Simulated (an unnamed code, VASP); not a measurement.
# B27P26C (C_P) in two plane-wave programs, part 2 of 2

Wanted: the spread between two codes on one cell, functional and k mesh. Of the first pair: The structure shown is the start of the unnamed-code relaxation below; VASP solves that cell, so the two are compared at the walk's first step.

VASP 6.6.1 and the unnamed code.

So far. Step 3 (VASP: single point, r2SCAN, start cell, pair 1): The run ends at a pressure of -5.25 GPa, with forces up to 3.3 eV/Å.

### Step 4. Differences

Known differences besides the potentials themselves: VASP keeps PBE cores, the unnamed code makes them for the functional; fixed occupations in the unnamed code, narrow Gaussian smearing in VASP; the cutoff is 500 eV in the unnamed code and 580 eV in VASP (PREC = Accurate, projectors in real space). Total energies have different zeros and are not compared.

Forces on 9 of the 54 atoms, those with the largest forces and the largest differences (eV/Å; atoms numbered as in POSCAR):

```tsv
atom	unnamed code x, y, z	VASP x, y, z
B9	-2.471, 0.408, 0.929	-2.358, 0.378, 0.784
B17	0.432, 1.041, -2.027	0.494, 1.043, -2.082
B18	-2.274, -2.237, -0.890	-2.182, -2.233, -0.951
B23	-1.481, -0.788, 0.468	-1.467, -0.805, 0.462
P44	1.138, 0.515, 1.315	1.091, 0.535, 1.341
P49	0.697, 0.675, 1.165	0.623, 0.703, 1.250
P50	0.636, 1.151, 1.010	0.596, 1.134, 1.065
P52	-0.792, 0.863, 1.178	-0.847, 0.887, 1.240
C54	0.627, 0.289, 0.007	0.507, 0.294, 0.127
```

The forces differ by 40 meV/Å r.m.s., which is 5.0 % of the r.m.s. force of 0.807 eV/Å (both taken over all components). The cell carries a charge of +1 e against a uniform background, so its pressure also hangs on how the neutralising background is counted, and in a defect's cell a gap may be the spacing between its levels.

### Step 5. The unnamed code: relaxation, r2SCAN

This run makes the geometry at which the two programs are then compared.

The structure compared here is the end of the unnamed-code relaxation.

This is the run of step 2 again, met here at its other cell.

### Step 6. VASP: single point, r2SCAN, relaxed atoms in a fixed cell, pair 2

The same cell, functional and mesh now go to VASP, with its own data sets.

File INCAR:

```
SYSTEM = B27P26C
PREC = Accurate
ENCUT = 580
EDIFF = 1E-06
NELM = 120
ISMEAR = 0
SIGMA = 0.01
LREAL = Auto
ALGO = Normal
METAGGA = R2SCAN
LASPH = .TRUE.
NELECT = 214
NBANDS = 144
LORBIT = 11
LWAVE = .FALSE.
LCHARG = .FALSE.
ISIF = 2
ISYM = 0
GGA_COMPAT = .FALSE.
LMIXTAU = .TRUE.
KPAR = 4
```

File POSCAR:

```
B27P26C
1.0
    0.0000000000      6.8045562300      6.8045562300
    6.8045562300      0.0000000000      6.8045562300
    6.8045562300      6.8045562300      0.0000000000
B P C
27 26 1
Direct
    0.0000877800      0.9996332034      0.9998682186
    0.0003720973      0.9991872727      0.3336839103
    0.0002080787      0.9994362710      0.6660371441
    0.0002409234      0.3331710366      0.9998519360
    0.9999395661      0.3328041415      0.3332491123
    0.0000894854      0.3331453585      0.6657915641
    0.0002064372      0.6655537665      0.0000619658
    0.0002398659      0.6652851240      0.3335398970
    0.0301837293      0.6556134764      0.6566489951
    0.3331736844      0.9998622727      0.9999887405
    0.3327365352      0.9994359974      0.3335129102
    0.3331268572      0.9999073904      0.6664184882
    0.3326267499      0.3332046262      0.9998740742
    0.3324829404      0.3331435119      0.3334009958
    0.3232298414      0.3622804727      0.6565431534
    0.3331683580      0.6663252937      0.0000203554
    0.3233452240      0.6556211800      0.3634925835
    0.3230519984      0.6557398938      0.6563489219
    0.6665449570      0.9997481078      0.9998372144
    0.6665710923      0.9996314403      0.3333870793
    0.6666939980      0.9998573813      0.6664722153
    0.6664771655      0.3333229121      0.9997745073
    0.6665383105      0.3331723497      0.3335555618
    0.6665656497      0.3332068497      0.6659341536
    0.6667160945      0.6663366469      0.0000169125
    0.6667607648      0.6655575250      0.3335082902
    0.6667244264      0.6663286354      0.6664582787
    0.2500663798      0.2511802463      0.2500962434
    0.2498917378      0.2559806647      0.5831570293
    0.2500097728      0.2552823215      0.9127897810
    0.2500612480      0.5841210924      0.2549339902
    0.2499360107      0.5842964763      0.9130320934
    0.2501908377      0.9139949291      0.2539616481
    0.2499569505      0.9144390005      0.5832071615
    0.2503346976      0.9176136653      0.9167054850
    0.5833206747      0.2510213315      0.2502997526
    0.5795381415      0.2552665887      0.5832786187
    0.5832675168      0.2510710161      0.9165247430
    0.5797055807      0.5842226850      0.2542855680
    0.5797860164      0.5843032631      0.5831886001
    0.5835036332      0.5843421050      0.9167713809
    0.5833943415      0.9173522150      0.2502004411
    0.5834405740      0.9176154346      0.5835984189
    0.5833320967      0.9175088213      0.9165992487
    0.9168457384      0.2509867199      0.2501081347
    0.9168364413      0.2511793957      0.5833287221
    0.9170360091      0.2510207950      0.9165815133
    0.9169774910      0.5841776860      0.2502290033
    0.9216713776      0.5841250653      0.5833144111
    0.9210297935      0.5842173858      0.9129592486
    0.9171037060      0.9171786131      0.2503780751
    0.9206853016      0.9139951854      0.5834543804
    0.9169373041      0.9173517925      0.9166541238
    0.2503237844      0.5862611622      0.5835385274
```

File KPOINTS:

```
Points of the shifted mesh
8
Reciprocal
 0.2500000000  0.2500000000  0.2500000000 1
 0.2500000000  0.2500000000  0.7500000000 1
 0.2500000000  0.7500000000  0.2500000000 1
 0.2500000000  0.7500000000  0.7500000000 1
 0.7500000000  0.2500000000  0.2500000000 1
 0.7500000000  0.2500000000  0.7500000000 1
 0.7500000000  0.7500000000  0.2500000000 1
 0.7500000000  0.7500000000  0.7500000000 1
```

The projector-augmented-wave data sets are B, P and C (PBE family, release 64).

The run is started by

```console
mpirun -np 8 vasp_std
```

Numbers of over 12 decimals in the logs are rounded to 6 here.

The log of the run:

```text
[banner, memory and clock lines left out]
running    8 mpi-ranks, on    1 nodes
[...]
[... a notice as in an earlier step ...]

 [... a notice as in an earlier step ...]

 LDA part: xc-table for (None), standard interpolation
 POSCAR, INCAR and KPOINTS ok, starting setup
[...]
entering main loop
       N       E                     dE             d eps       ncg     rms          rms(c)
DAV:   1     0.618367448171E+03    0.61837E+03   -0.10428E+05  2304   0.150E+03
DAV:   2    -0.446597419802E+03   -0.10650E+04   -0.10084E+04  2760   0.242E+02
DAV:   3    -0.519817969620E+03   -0.73221E+02   -0.72080E+02  2848   0.589E+01
DAV:   4    -0.521490525298E+03   -0.16726E+01   -0.16608E+01  2856   0.946E+00
DAV:   5    -0.521534212642E+03   -0.43687E-01   -0.43561E-01  2856   0.141E+00BRMIX: very serious problems
 the old and the new charge density differ
 old charge density:   215.00000 new  214.00000
BRMIX: very serious problems
 the old and the new charge density differ
 old charge density:   215.00000 new  214.00000
BRMIX: very serious problems
 the old and the new charge density differ
 old charge density:   215.00000 new  214.00000
BRMIX: very serious problems
 the old and the new charge density differ
 old charge density:   215.00000 new  214.00000
    0.396E+01
DAV:   6    -0.492850223354E+03    0.28684E+02   -0.26835E+01  2720   0.122E+01    0.245E+01
DAV:   7    -0.465091405667E+03    0.27759E+02   -0.97117E+00  2864   0.753E+00    0.512E+00
DAV:   8    -0.469105127101E+03   -0.40137E+01   -0.10314E+01  2512   0.822E+00    0.245E+00
DAV:   9    -0.472433164192E+03   -0.33280E+01   -0.21294E+00  2528   0.433E+00    0.129E+00
[...]
DAV:  19    -0.472443428182E+03    0.34600E-05   -0.85582E-06  2768   0.919E-03    0.210E-02
DAV:  20    -0.472443427963E+03    0.21956E-06   -0.14447E-05  3008   0.105E-02    0.393E-03
DAV:  21    -0.472443428249E+03   -0.28559E-06   -0.54577E-06  2600   0.653E-03
   1 F= -.47244343E+03 E0= -.47244343E+03  d E =-.396426E-06
```

OUTCAR, selected parts (step 6):

```text
  Total      -23.8090892    -27.4104497    -23.8102839      2.0881036      2.0402694     -0.2868944
  in kB      -60.5374254    -69.6943104    -60.5404631      5.3092503      5.1876262     -0.7294631
  external PRESSURE =     -63.5907330 kB  Pullay stress =       0.0000000 kB

 POSITION                                       TOTAL-FORCE (eV/Angst)
 -----------------------------------------------------------------------------------
     13.60572      6.80426      6.80266         0.009138     -0.017922      0.019745
      9.06960      2.27310      6.80156         0.016308     -0.028188      0.019703
     11.33281      4.53350      6.80214         0.014672     -0.036901      0.019521
      9.07063      6.80519      2.26872         0.007496     -0.006208      0.023105
      4.53220      9.07176      9.06873         0.009902     -0.020064      0.012045
      6.79732      4.53103      2.26752         0.006642      0.002568      0.019408
      4.52922      0.00183      4.53020         0.006724     -0.013233      0.017484
      6.79656      2.27122      4.52860         0.013510      0.004541      0.017792
      8.92936      4.67359      4.66655         0.039995     -0.039381     -0.013200
     13.60810      9.07158      9.07072         0.012197     -0.018181      0.018349
      9.07013      4.53353      9.06484         0.012944     -0.034062      0.021620
     11.33861      6.80146      9.07071         0.009113     -0.014452      0.015679
      9.07101      9.06708      4.53069         0.007287     -0.023789      0.019935
      4.53554      4.53104      4.52929         0.014727      0.006303      0.014590
[...]
-----------------------------------------------------------------------------------
    total drift:                               -0.003060     -0.010608     -0.018759

  FREE ENERGIE OF THE ION-ELECTRON SYSTEM (eV)
  ---------------------------------------------------
  free  energy   TOTEN  =      -472.4434282485 eV

  energy  without entropy=     -472.4434278521  energy(sigma->0) =     -472.44342805

[... 1 part as in an earlier step ...]

[... 1 further part left out ...]
```

The run ends at a pressure of -6.36 GPa, with forces up to 0.067 eV/Å.

### Step 7. Comparison

The largest component of a force difference here is 47 meV/Å. The cell carries a charge of +1 e against a uniform background, so its pressure also hangs on how the neutralising background is counted, and in a defect's cell a gap may be the spacing between its levels.

### Step 8. Outcome

```yaml
r_m_s_force_difference_single_point_r2scan_start_cell_pair_1: 5.0 % of the r.m.s. force
r_m_s_force_difference_single_point_r2scan_relaxed_atoms_in_a_fixed_cell_pair_2: 16 meV/Å
```

What this shows: The r.m.s. force difference is 5.0 % of the r.m.s. force (single point, r2SCAN, start cell, pair 1), beyond the 3 % picked in this series as the mark of a large difference. What causes the difference of the single point, r2SCAN, start cell, pair 1 pair stays open here. What causes the difference of the single point, r2SCAN, relaxed atoms in a fixed cell, pair 2 pair stays open here. How closely two codes agree says nothing of how well the functional describes the real material.

[Lines on the potential files, build, host, timing and source positions are cut from VASP's logs without a mark.]

[Logs are printed without paths, hosts, clocks, repeated set-up lines and the standing remarks that a program may print on its own settings, such as how far it seeks lower states.]

[Hosts, paths, dates, database ids (printed as entryN), source tags and the programs' standing remarks are cut or masked in the printed files.]

[VASP runs that did not converge can be left out without a line of their own.]
